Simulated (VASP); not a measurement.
# La2In (P6_3/mmc) in VASP: notebook

The runs below take La2In through single point, with PBEsol.

All numbers are computed with VASP 6.6.1; they aren't measurements. Logs are shortened: lines on timing, memory, paths and dates and some standing lists are left out, and cuts for length are marked.

### 1 The cell of the first run

It takes space group P6_3/mmc (No. 194, hexagonal). Conventional cell: a = 5.544 Å, b = 5.544 Å, c = 6.958 Å, α = 90.00°, β = 90.00°, γ = 120.00°. In (site symmetry -6m2) has 11 La at 3.20 to 3.64 Å within 4.2 Å. Within 4.6 Å of La (site symmetry -3m) lie 8 La at 3.48 to 3.64 Å and 6 In at 3.64 Å. La (site symmetry -6m2) has 5 In at 3.20 to 3.48 Å and 6 La at 3.64 Å within 4.2 Å.

### 2 Single point, PBEsol

Input file INCAR:

```
SYSTEM = La2In
ALGO = Normal
EDIFF = 1E-6
ENCUT = 500
GGA = PS
GGA_COMPAT = .FALSE.
ISIF = 2
ISMEAR = 0
LASPH = .TRUE.
LCHARG = .FALSE.
LMAXMIX = 6
LREAL = .FALSE.
LWAVE = .FALSE.
NBANDS = 44
NELM = 200
PREC = Accurate
SIGMA = 0.05
```

Input file KPOINTS:

```
k-points
0
G
  6 6 4
  0 0 0
```

Input file POSCAR:

```
La2In
1.0
    5.5439680399      0.0000000000      0.0000000000
   -2.7719840200      4.8012171603      0.0000000000
    0.0000000000      0.0000000000      6.9578039486
In La
2 4
Direct
    0.3333333333      0.6666666667      0.2500000000
    0.6666666667      0.3333333333      0.7500000000
    0.0000000000      0.0000000000      0.0000000000
    0.0000000000      0.0000000000      0.5000000000
    0.6666666667      0.3333333333      0.2500000000
    0.3333333333      0.6666666667      0.7500000000
```

Potentials or basis: VASP PAW PBE potentials, release 64 (In_d, La).

Run with:

```bash
$ cat potpaw_PBE.64/In_d/POTCAR potpaw_PBE.64/La/POTCAR > POTCAR
$ mpirun -np 1 vasp_std > vasp.out
```

OUTCAR:

```text
SYSTEM = La2In
   EDIFF = 1E-6
   ENCUT = 500
   GGA = PS
   ISIF = 2
   ISMEAR = 0
   LASPH = .TRUE.
   LREAL = .FALSE.
   NELM = 200
   PREC = Accurate

 ion  position               nearest neighbor table
   1  0.333  0.667  0.250-   5 3.20   5 3.20   5 3.20   6 3.48   6 3.48   3 3.64   4 3.64   4 3.64
                             3 3.64   4 3.64   3 3.64
   2  0.667  0.333  0.750-   6 3.20   6 3.20   6 3.20   5 3.48   5 3.48   3 3.64   4 3.64   3 3.64
                             4 3.64   3 3.64   4 3.64
   3  0.000  0.000  0.000-   4 3.48   4 3.48   1 3.64   5 3.64   6 3.64   2 3.64   2 3.64   5 3.64
                             1 3.64   6 3.64   2 3.64   5 3.64   1 3.64   6 3.64
   4  0.000  0.000  0.500-   3 3.48   3 3.48   1 3.64   5 3.64   6 3.64   2 3.64   2 3.64   5 3.64
                             1 3.64   6 3.64   2 3.64   5 3.64   1 3.64   6 3.64
   5  0.667  0.333  0.250-   1 3.20   1 3.20   1 3.20   2 3.48   2 3.48   3 3.64   4 3.64   3 3.64
                             4 3.64   3 3.64   4 3.64
   6  0.333  0.667  0.750-   2 3.20   2 3.20   2 3.20   1 3.48   1 3.48   3 3.64   4 3.64   4 3.64
                             3 3.64   4 3.64   3 3.64

  LATTYP: Found a hexagonal cell.
 ALAT       =     5.5439680399
 C/A-ratio  =     1.2550223772

  Lattice vectors:

 A1 = (   5.5439680399,   0.0000000000,   0.0000000000)
 A2 = (  -2.7719840200,   4.8012171603,   0.0000000000)
 A3 = (   0.0000000000,   0.0000000000,   6.9578039486)

Analysis of symmetry for initial positions (statically):
=====================================================================
 Subroutine PRICEL returns:
 Original cell was already a primitive cell.

 Routine SETGRP: Setting up the symmetry group for a
 hexagonal supercell.

 Subroutine GETGRP returns: Found 24 space group operations
 (whereof 12 operations were pure point group operations)
 out of a pool of 24 trial point group operations.

The static configuration has the point symmetry D_3d.
 The point group associated with its full space group is D_6h.

Analysis of symmetry for dynamics (positions and initial velocities):
=====================================================================
 Subroutine PRICEL returns:
 Original cell was already a primitive cell.

 Routine SETGRP: Setting up the symmetry group for a
 hexagonal supercell.

 Subroutine GETGRP returns: Found 24 space group operations
 (whereof 12 operations were pure point group operations)
 out of a pool of 24 trial point group operations.

The dynamic configuration has the point symmetry D_3d.
[... 106 lines left out ...]
   EDIFFG = 0.1E-04   stopping-criterion for IOM
   NSW    =      0    number of steps for IOM
   IBRION =     -1    ionic relax: 0-MD 1-quasi-New 2-CG
   NFREE  =      0    steps in history (QN), initial steepest desc. (CG)
   ISIF   =      2    stress and relaxation
   ISYM   =      2    0-nonsym 1-usesym 2-fastsym
   POTIM  = 0.5000    time-step for ionic-motion
   TEBEG  =    0.0;   TEEND  =   0.0 temperature during run
   PSTRESS=    0.0 pullay stress
   NELECT =      70.0000    total number of electrons
   NUPDOWN=      -1.0000    fix difference up-down
   EMIN   =  10.00;   EMAX   =-10.00  energy-range for DOS
   EFERMI =   0.00;   METHOD = LEGACY
   ISMEAR =     0;   SIGMA  =   0.05  broadening in eV -4-tet -1-fermi 0-gaus
   EFERMI_NEDOS =   21; number of points for ismear=-14 and -15
   IALGO  =     38    algorithm
   IMIX   =      4    mixing-type and parameters
     AMIX     =   0.40;   BMIX     =  1.00
     AMIX_MAG =   1.60;   BMIX_MAG =  1.00
  volume/ion in A,a.u.               =      30.87       208.30
  Fermi-wavevector in a.u.,A,eV,Ry     =   1.183658  2.236789 19.062379  1.401045
  Thomas-Fermi vector in A             =   2.319888
   LORBIT       =      0    0 simple, 1 ext, 2 COOP (PROOUT), +10 PAW based schemes
   GGA     = PS    functional components
   LHFCALC =     F    Hartree Fock is set to
   AEXX    =    0.0000 exact exchange contribution
   IVDW    =     0    specifies the selected vdW correction
   LEPSILON=     F    determine dielectric tensor
   LRPA    =     F    only Hartree local field effects (RPA)
 non-spin polarized calculation
 Gauss-broadening in eV      SIGMA  =   0.05
  energy-cutoff  :      500.00
  volume of cell :      185.20
 maximum number of plane-waves:      4730
   NGX = 21   NGY = 21   NGZ = 25

 number of electron      69.9999999 magnetization

 Free energy of the ion-electron system (eV)
  ---------------------------------------------------
  ext. energy  EPLUGINS =         0.00000000
  ---------------------------------------------------
  free energy    TOTEN  =       -29.62110724 eV

  energy without entropy =      -29.61460658  energy(sigma->0) =      -29.61785691

 E-fermi :   8.3631     XC(G=0): -10.2104

 val. band max:        8.3457697028   @ k =   0.0000   0.0000   0.5000
 cond. band min:       8.3922877858   @ k =   0.3333   0.1667   0.0000
 fundamental gap:      0.0465180830
 Fermi energy:         8.3630572372

 k-point     1 :       0.0000    0.0000    0.0000
  band No.  band energies     occupation
      1     -24.5414      2.00000
      2     -24.3286      2.00000
      3     -24.2497      2.00000
      4     -24.1939      2.00000
      5      -8.8513      2.00000
      6      -8.6110      2.00000
[... 976 lines left out ...]
     43      10.0572      0.00000
     44      10.1177      0.00000

------------------------ aborting loop because EDIFF is reached ----------------------------------------

  FORCE on cell =-STRESS in cart. coord.  units (eV):
  Direction    XX          YY          ZZ          XY          YZ          ZX
  --------------------------------------------------------------------------------------
  -------------------------------------------------------------------------------------
  Total        0.0082892      0.0082892     -0.0247156     -0.0000000     -0.0000000      0.0000000
  in kB        0.0717097      0.0717097     -0.2138147     -0.0000000     -0.0000000      0.0000000
  external PRESSURE =      -0.0234651 kB  Pullay stress =       0.0000000 kB

 VOLUME and BASIS-vectors are now :
 -----------------------------------------------------------------------------
  energy-cutoff  :      500.00
  volume of cell :      185.20
      direct lattice vectors                 reciprocal lattice vectors
     5.543968040  0.000000000  0.000000000     0.180376220  0.104140259  0.000000000
    -2.771984020  4.801217160  0.000000000     0.000000000  0.208280519  0.000000000
     0.000000000  0.000000000  6.957803949     0.000000000  0.000000000  0.143723509

 POSITION                                       TOTAL-FORCE (eV/Angst)
 -----------------------------------------------------------------------------------
     -0.00000      3.20081      1.73945         0.000000     -0.000000      0.000000
      2.77198      1.60041      5.21835        -0.000000      0.000000      0.000000
      0.00000      0.00000      0.00000        -0.000000      0.000000      0.000000
      0.00000      0.00000      3.47890        -0.000000      0.000000      0.000000
      2.77198      1.60041      1.73945        -0.000000      0.000000      0.000000
     -0.00000      3.20081      5.21835         0.000000     -0.000000      0.000000
 -----------------------------------------------------------------------------------
    total drift:                               -0.000000      0.000000     -0.000000

  FREE ENERGIE OF THE ION-ELECTRON SYSTEM (eV)
  ---------------------------------------------------
  free  energy   TOTEN  =       -29.6211072374 eV

  energy  without entropy=      -29.6146065849  energy(sigma->0) =      -29.61785691
```

It took 9.2 min on 1 thread of Intel Xeon 8259CL, shared host; peak memory 0.36 GiB.

What came out:

```
Free energy            : -29.6211 eV
Pressure               : 0.0 GPa
Band gap on the k mesh : zero (bands 35 and 36 overlap by 0.96 eV)
```

Caveat: the PAW data sets were made with another functional, which shifts forces and pressure a little; spin-orbit coupling is left out, which moves the levels of the heavy elements.

### 3 Single point, PBEsol

Input file INCAR:

```
  ALGO = Normal
  EDIFF = 1E-6
  ENCUT = 500
  GGA = PS
  GGA_COMPAT = False
  ISIF = 2
  ISMEAR = 0
  LASPH = True
  LCHARG = True
  LELF = True
  LMAXMIX = 6
  LREAL = False
  LVHAR = True
  LWAVE = False
  NBANDS = 120
  NELM = 200
  PREC = Accurate
  SIGMA = 0.05
```

Input file KPOINTS:

```
k-points
0
Gamma
  3 3 3
```

Input file POSCAR:

```
La2In
1.0
   -5.5439680399      0.0000000000     -6.9578039486
    2.7719840200      4.8012171603     -6.9578039486
    2.7719840200     -4.8012171603     -6.9578039486
In La
6 12
Direct
    0.5833333333      0.9166666667      0.2500000000
    0.2500000000      0.5833333333      0.9166666667
    0.9166666667      0.2500000000      0.5833333333
    0.0833333333      0.7500000000      0.4166666667
    0.7500000000      0.4166666667      0.0833333333
    0.4166666667      0.0833333333      0.7500000000
    1.0000000000      0.0000000000      0.0000000000
    0.6666666667      0.6666666667      0.6666666667
    0.3333333333      0.3333333333      0.3333333333
    0.1666666667      0.1666666667      0.1666666667
    0.8333333333      0.8333333333      0.8333333333
    0.5000000000      0.5000000000      0.5000000000
    0.2500000000      0.9166666667      0.5833333333
    0.9166666667      0.5833333333      0.2500000000
    0.5833333333      0.2500000000      0.9166666667
    0.4166666667      0.7500000000      0.0833333333
    0.0833333333      0.4166666667      0.7500000000
    0.7500000000      0.0833333333      0.4166666667
```

Potentials or basis: VASP PAW PBE potentials, release 64 (In_d, La).

Run with:

```bash
$ cat potpaw_PBE.64/In_d/POTCAR potpaw_PBE.64/La/POTCAR > POTCAR
$ mpirun -np 1 vasp_std > vasp.out
```

It took 61 min on 1 thread of Intel Xeon 8259CL, shared host; peak memory 0.82 GiB.

Results (log left out):

| Quantity | Value |
| --- | --- |
| Free energy | -88.6407 eV |
| Pressure | 0.2 GPa |
| Band gap on the k mesh | zero (bands 105 and 106 overlap by 0.09 eV) |

Stress tensor (GPa, compression positive):
```
0.10 0.00 0.00
0.00 0.10 0.00
0.00 0.00 0.27
```

Levels at points of the mesh, in eV from the Fermi level:
| k point | band 102 | band 103 | band 104 | band 105 | band 106 | band 107 | band 108 | band 109 |
| --- | --- | --- | --- | --- | --- | --- | --- | --- |
| (0.00, 0.00, 0.00) | -0.69 | -0.55 | -0.55 | 0.04 | 0.04 | 0.40 | 0.40 | 0.45 |

Caveat: the PAW data sets were made with another functional, which shifts forces and pressure a little; spin-orbit coupling is left out, which moves the levels of the heavy elements.

The gap in the log of VASP goes by the Fermi energy; the results here count the filled bands.